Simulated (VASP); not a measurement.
# BePd (Pm-3m) in VASP: vibrations by perturbation theory with LDA

Aim: the vibrations by perturbation theory of BePd with LDA.

Program: VASP 6.6.1. These are calculated values, not measurements. Logs are shortened: lines on timing, memory, paths and dates and some standing lists are left out, and cuts for length are marked.

### Step 1. The cell of the first run

Symmetry: Pm-3m, No. 221, cubic system. Conventional cell: a = 2.773 Å, b = 2.773 Å, c = 2.773 Å, α = 90.00°, β = 90.00°, γ = 90.00°. Within 3.2 Å of Be (site symmetry m-3m) lie 8 Pd at 2.40 Å and 6 Be at 2.77 Å. Within 3.2 Å of Pd (site symmetry m-3m) lie 8 Be at 2.40 Å and 6 Pd at 2.77 Å.

### Step 2. Vibrations by perturbation theory, LDA

File INCAR:

```
PREC = Accurate
ENCUT = 520
EDIFF = 1E-8
ISMEAR = 1
SIGMA = 0.15
LREAL = F
LASPH = T
NELM = 100
ALGO = Fast
ISIF = 2
LWAVE = F
LCHARG = F
NBANDS = 13
IBRION = 8
NSW = 1
```

File KPOINTS:

```
Automatic mesh
0
Gamma
  16 16 16
```

File POSCAR:

```
BePd
1.0
    2.7725819457      0.0000000000      0.0000000000
    0.0000000000      2.7725819457      0.0000000000
    0.0000000000      0.0000000000      2.7725819457
Be Pd
1 1
Direct
    0.0000000000      0.0000000000      0.0000000000
    0.5000000000      0.5000000000      0.5000000000
```

Potentials or basis: VASP PAW LDA potentials, release 64 (Be, Pd).

Started as:

```
cat potpaw_LDA.64/Be/POTCAR potpaw_LDA.64/Pd/POTCAR > POTCAR
mpirun -np 1 vasp_std > vasp.out
```

OUTCAR:

```text
PREC = Accurate
   ENCUT = 520
   EDIFF = 1E-8
   ISMEAR = 1
   LREAL = F
   LASPH = T
   NELM = 100
   ISIF = 2
   IBRION = 8
   NSW = 1

 ion  position               nearest neighbor table
   1  0.000  0.000  0.000-   2 2.40   2 2.40   2 2.40   2 2.40   2 2.40   2 2.40   2 2.40   2 2.40

   2  0.500  0.500  0.500-   1 2.40   1 2.40   1 2.40   1 2.40   1 2.40   1 2.40   1 2.40   1 2.40

  LATTYP: Found a simple cubic cell.
 ALAT       =     2.7725819457

  Lattice vectors:

 A1 = (   2.7725819457,   0.0000000000,   0.0000000000)
 A2 = (   0.0000000000,   2.7725819457,   0.0000000000)
 A3 = (   0.0000000000,   0.0000000000,   2.7725819457)

Analysis of symmetry for initial positions (statically):
=====================================================================
 Subroutine PRICEL returns:
 Original cell was already a primitive cell.

 Routine SETGRP: Setting up the symmetry group for a
 simple cubic supercell.

 Subroutine GETGRP returns: Found 48 space group operations
 (whereof 48 operations were pure point group operations)
 out of a pool of 48 trial point group operations.

The static configuration has the point symmetry O_h .

Analysis of symmetry for dynamics (positions and initial velocities):
=====================================================================
 Subroutine PRICEL returns:
 Original cell was already a primitive cell.

 Routine SETGRP: Setting up the symmetry group for a
 simple cubic supercell.

 Subroutine GETGRP returns: Found 48 space group operations
 (whereof 48 operations were pure point group operations)
 out of a pool of 48 trial point group operations.

The dynamic configuration has the point symmetry O_h .

 Subroutine INISYM returns: Found 48 space group operations
 (whereof 48 operations are pure point group operations),
 and found     1 'primitive' translations

----------------------------------------------------------------------------------------

                                     Primitive cell

  volume of cell :      21.3134

  direct lattice vectors                    reciprocal lattice vectors
     2.772581946  0.000000000  0.000000000     0.360674642  0.000000000  0.000000000
     0.000000000  2.772581946  0.000000000     0.000000000  0.360674642  0.000000000
     0.000000000  0.000000000  2.772581946     0.000000000  0.000000000  0.360674642

  length of vectors
     2.772581946  2.772581946  2.772581946     0.360674642  0.360674642  0.360674642

  position of ions in fractional coordinates (direct lattice)
     0.000000000  0.000000000  0.000000000
     0.500000000  0.500000000  0.500000000

  ion indices of the primitive-cell ions
   primitive index   ion index
                 1           1
                 2           2

----------------------------------------------------------------------------------------

 KPOINTS: Automatic mesh

Automatic generation of k-mesh.
 Grid dimensions read from file:
 generate k-points for:   16   16   16

 Generating k-lattice:

  Cartesian coordinates                     Fractional coordinates (reciprocal lattice)
     0.022542165  0.000000000  0.000000000     0.062500000  0.000000000  0.000000000
     0.000000000  0.022542165  0.000000000     0.000000000  0.062500000  0.000000000
     0.000000000  0.000000000  0.022542165     0.000000000  0.000000000  0.062500000

  Length of vectors
     0.022542165  0.022542165  0.022542165

  Shift w.r.t. Gamma in fractional coordinates (k-lattice)
     0.000000000  0.000000000  0.000000000

 Subroutine IBZKPT returns following result:
 ===========================================

 Found    165 irreducible k-points:
[... 85 lines left out ...]

--------------------------------------- Ionic step        1  -------------------------------------------

 number of electron      12.0000003 magnetization

 Free energy of the ion-electron system (eV)
  ---------------------------------------------------
  ext. energy  EPLUGINS =         0.00000000
  ---------------------------------------------------
  free energy    TOTEN  =       -11.95290233 eV

  energy without entropy =      -11.95214848  energy(sigma->0) =      -11.95265104

 E-fermi :  10.3767     XC(G=0): -12.8087

 val. band max:       10.3750336833   @ k =   0.5000   0.0000   0.0000
 cond. band min:      10.3897103096   @ k =   0.4375   0.4375   0.1250
 fundamental gap:      0.0146766263
 Fermi energy:        10.3766551378

 k-point     1 :       0.0000    0.0000    0.0000
  band No.  band energies     occupation
      1       0.3903      2.00000
      2       4.4164      2.00000
      3       4.4164      2.00000
      4       7.9366      2.00000
      5       7.9366      2.00000
      6       7.9366      2.00000
      7      15.7094      0.00000
      8      15.7094      0.00000
      9      15.7094      0.00000
     10      25.0905      0.00000
     11      25.0905      0.00000
     12      27.8831      0.00000
     13      34.1280      0.00000
[... 354 lines left out ...]
  band No.  band energies     occupation
      1       3.3422      2.00000
      2       4.8400      2.00000
      3       5.1328      2.00000
      4       6.3417      2.00000
      5       6.9616      2.00000
      6       7.8848      2.00000
      7      10.3497      1.29825
      8      19.1968      0.00000
      9      20.5165      0.00000
     10      22.5057      0.00000
     11      23.7602      0.00000
     12      26.0513      0.00000
     13      26.8866      0.00000

 [... further k-points ...]

------------------------ aborting loop because EDIFF is reached ----------------------------------------

  FORCE on cell =-STRESS in cart. coord.  units (eV):
  Direction    XX          YY          ZZ          XY          YZ          ZX
  --------------------------------------------------------------------------------------
  -------------------------------------------------------------------------------------
  Total        0.0901589      0.0901589      0.0901589     -0.0000000      0.0000000     -0.0000000
  in kB        6.7774432      6.7774432      6.7774432     -0.0000000      0.0000000     -0.0000000
  external PRESSURE =       6.7774432 kB  Pullay stress =       0.0000000 kB

 VOLUME and BASIS-vectors are now :
 -----------------------------------------------------------------------------
  energy-cutoff  :      520.00
  volume of cell :       21.31
      direct lattice vectors                 reciprocal lattice vectors
     2.772581946  0.000000000  0.000000000     0.360674642  0.000000000  0.000000000
     0.000000000  2.772581946  0.000000000     0.000000000  0.360674642  0.000000000
     0.000000000  0.000000000  2.772581946     0.000000000  0.000000000  0.360674642

 POSITION                                       TOTAL-FORCE (eV/Angst)
 -----------------------------------------------------------------------------------
      0.00000      0.00000      0.00000         0.000000      0.000000      0.000000
      1.38629      1.38629      1.38629         0.000000      0.000000      0.000000
 -----------------------------------------------------------------------------------
    total drift:                                0.000000     -0.000000     -0.000000

  FREE ENERGIE OF THE ION-ELECTRON SYSTEM (eV)
  ---------------------------------------------------
  free  energy   TOTEN  =       -11.9529023263 eV

  energy  without entropy=      -11.9521484791  energy(sigma->0) =      -11.95265104

[... ionic steps 2 to 3 ...]

--------------------------------------- Ionic step        4  -------------------------------------------

------------------------ aborting loop because EDIFF is reached ----------------------------------------

[... ionic steps 5 to 6 ...]

--------------------------------------- Ionic step        7  -------------------------------------------

 Free energy of the ion-electron system (eV)
  ---------------------------------------------------
  ---------------------------------------------------
  free energy    TOTEN  =        -0.24700091 eV

  energy without entropy =       -0.24700091

------------------------ aborting loop because EDIFF is reached ----------------------------------------

 INTERNAL STRAIN TENSOR  FOR ION    2  DIRECTION 1   (eV/Angst):
 -----------------------------------------------------------------------------
     0.02018  0.00000 -0.00000
     0.00000  0.00722  0.00000
    -0.00000  0.00000  0.00722

 INTERNAL STRAIN TENSOR FOR ION    2 for displacements in x,y,z  (eV/Angst):
          X           Y           Z          XY          YZ          ZX
  --------------------------------------------------------------------------------
  x     0.00000     0.00000     0.00000     0.00000     0.00000     0.00000
  y     0.00000     0.00000     0.00000     0.00000     0.00000     0.00000
  z     0.00000     0.00000     0.00000     0.00000     0.00000     0.00000

 SECOND DERIVATIVES (NOT SYMMETRIZED)
 ------------------------------------
               1X          1Y          1Z          2X          2Y          2Z
  1X    -4.589764    0.000000    0.000000    4.589764   -0.000000    0.000000
  1Y     0.000000   -4.589764   -0.000000   -0.000000    4.589764    0.000000
  1Z     0.000000    0.000000   -4.589764   -0.000000   -0.000000    4.589764
  2X     4.601761   -0.000000    0.000000   -4.601761    0.000000    0.000000
  2Y     0.000000    4.601761   -0.000000   -0.000000   -4.601761    0.000000
  2Z     0.000000    0.000000    4.601761   -0.000000   -0.000000   -4.601761

 Eigenvectors and eigenvalues of the dynamical matrix
 ----------------------------------------------------

   1 f  =   11.620075 THz    73.011084 2PiTHz  387.603977 cm-1    48.056747 meV
             X         Y         Z           dx          dy          dz
      0.000000  0.000000  0.000000     0.000000   -0.960069    0.000000
      1.386291  1.386291  1.386291     0.000000    0.279764    0.000000
[... 21 lines left out ...]
   6 f/i=    0.004074 THz     0.025595 2PiTHz    0.135879 cm-1     0.016847 meV
             X         Y         Z           dx          dy          dz
      0.000000  0.000000  0.000000    -0.279415   -0.013970    0.000690
      1.386291  1.386291  1.386291    -0.958868   -0.047942    0.002366

--------------------------------------------------------------------------------------------------------

 ELASTIC MODULI CONTR FROM IONIC RELAXATION (kBar)
 Direction    XX          YY          ZZ          XY          YZ          ZX
 --------------------------------------------------------------------------------
 XX           0.0000      0.0000      0.0000      0.0000      0.0000      0.0000
 YY           0.0000      0.0000      0.0000      0.0000      0.0000      0.0000
 ZZ           0.0000      0.0000      0.0000      0.0000      0.0000      0.0000
 XY           0.0000      0.0000      0.0000      0.0000      0.0000      0.0000
 YZ           0.0000      0.0000      0.0000      0.0000      0.0000      0.0000
 ZX           0.0000      0.0000      0.0000      0.0000      0.0000      0.0000
 --------------------------------------------------------------------------------
```

It took 3.4 min on 1 thread of Intel Xeon Platinum 8375C at 2.90GHz (Ice Lake), shared host; peak memory 0.34 GiB.

What came out:

```
Highest phonon frequency at Γ : 388 cm⁻¹
```

Phonon frequencies in cm⁻¹ (negative: imaginary):
| q point | frequencies |
| --- | --- |
| (0.000, 0.000, 0.000) | 0 0 0 388 388 388 |
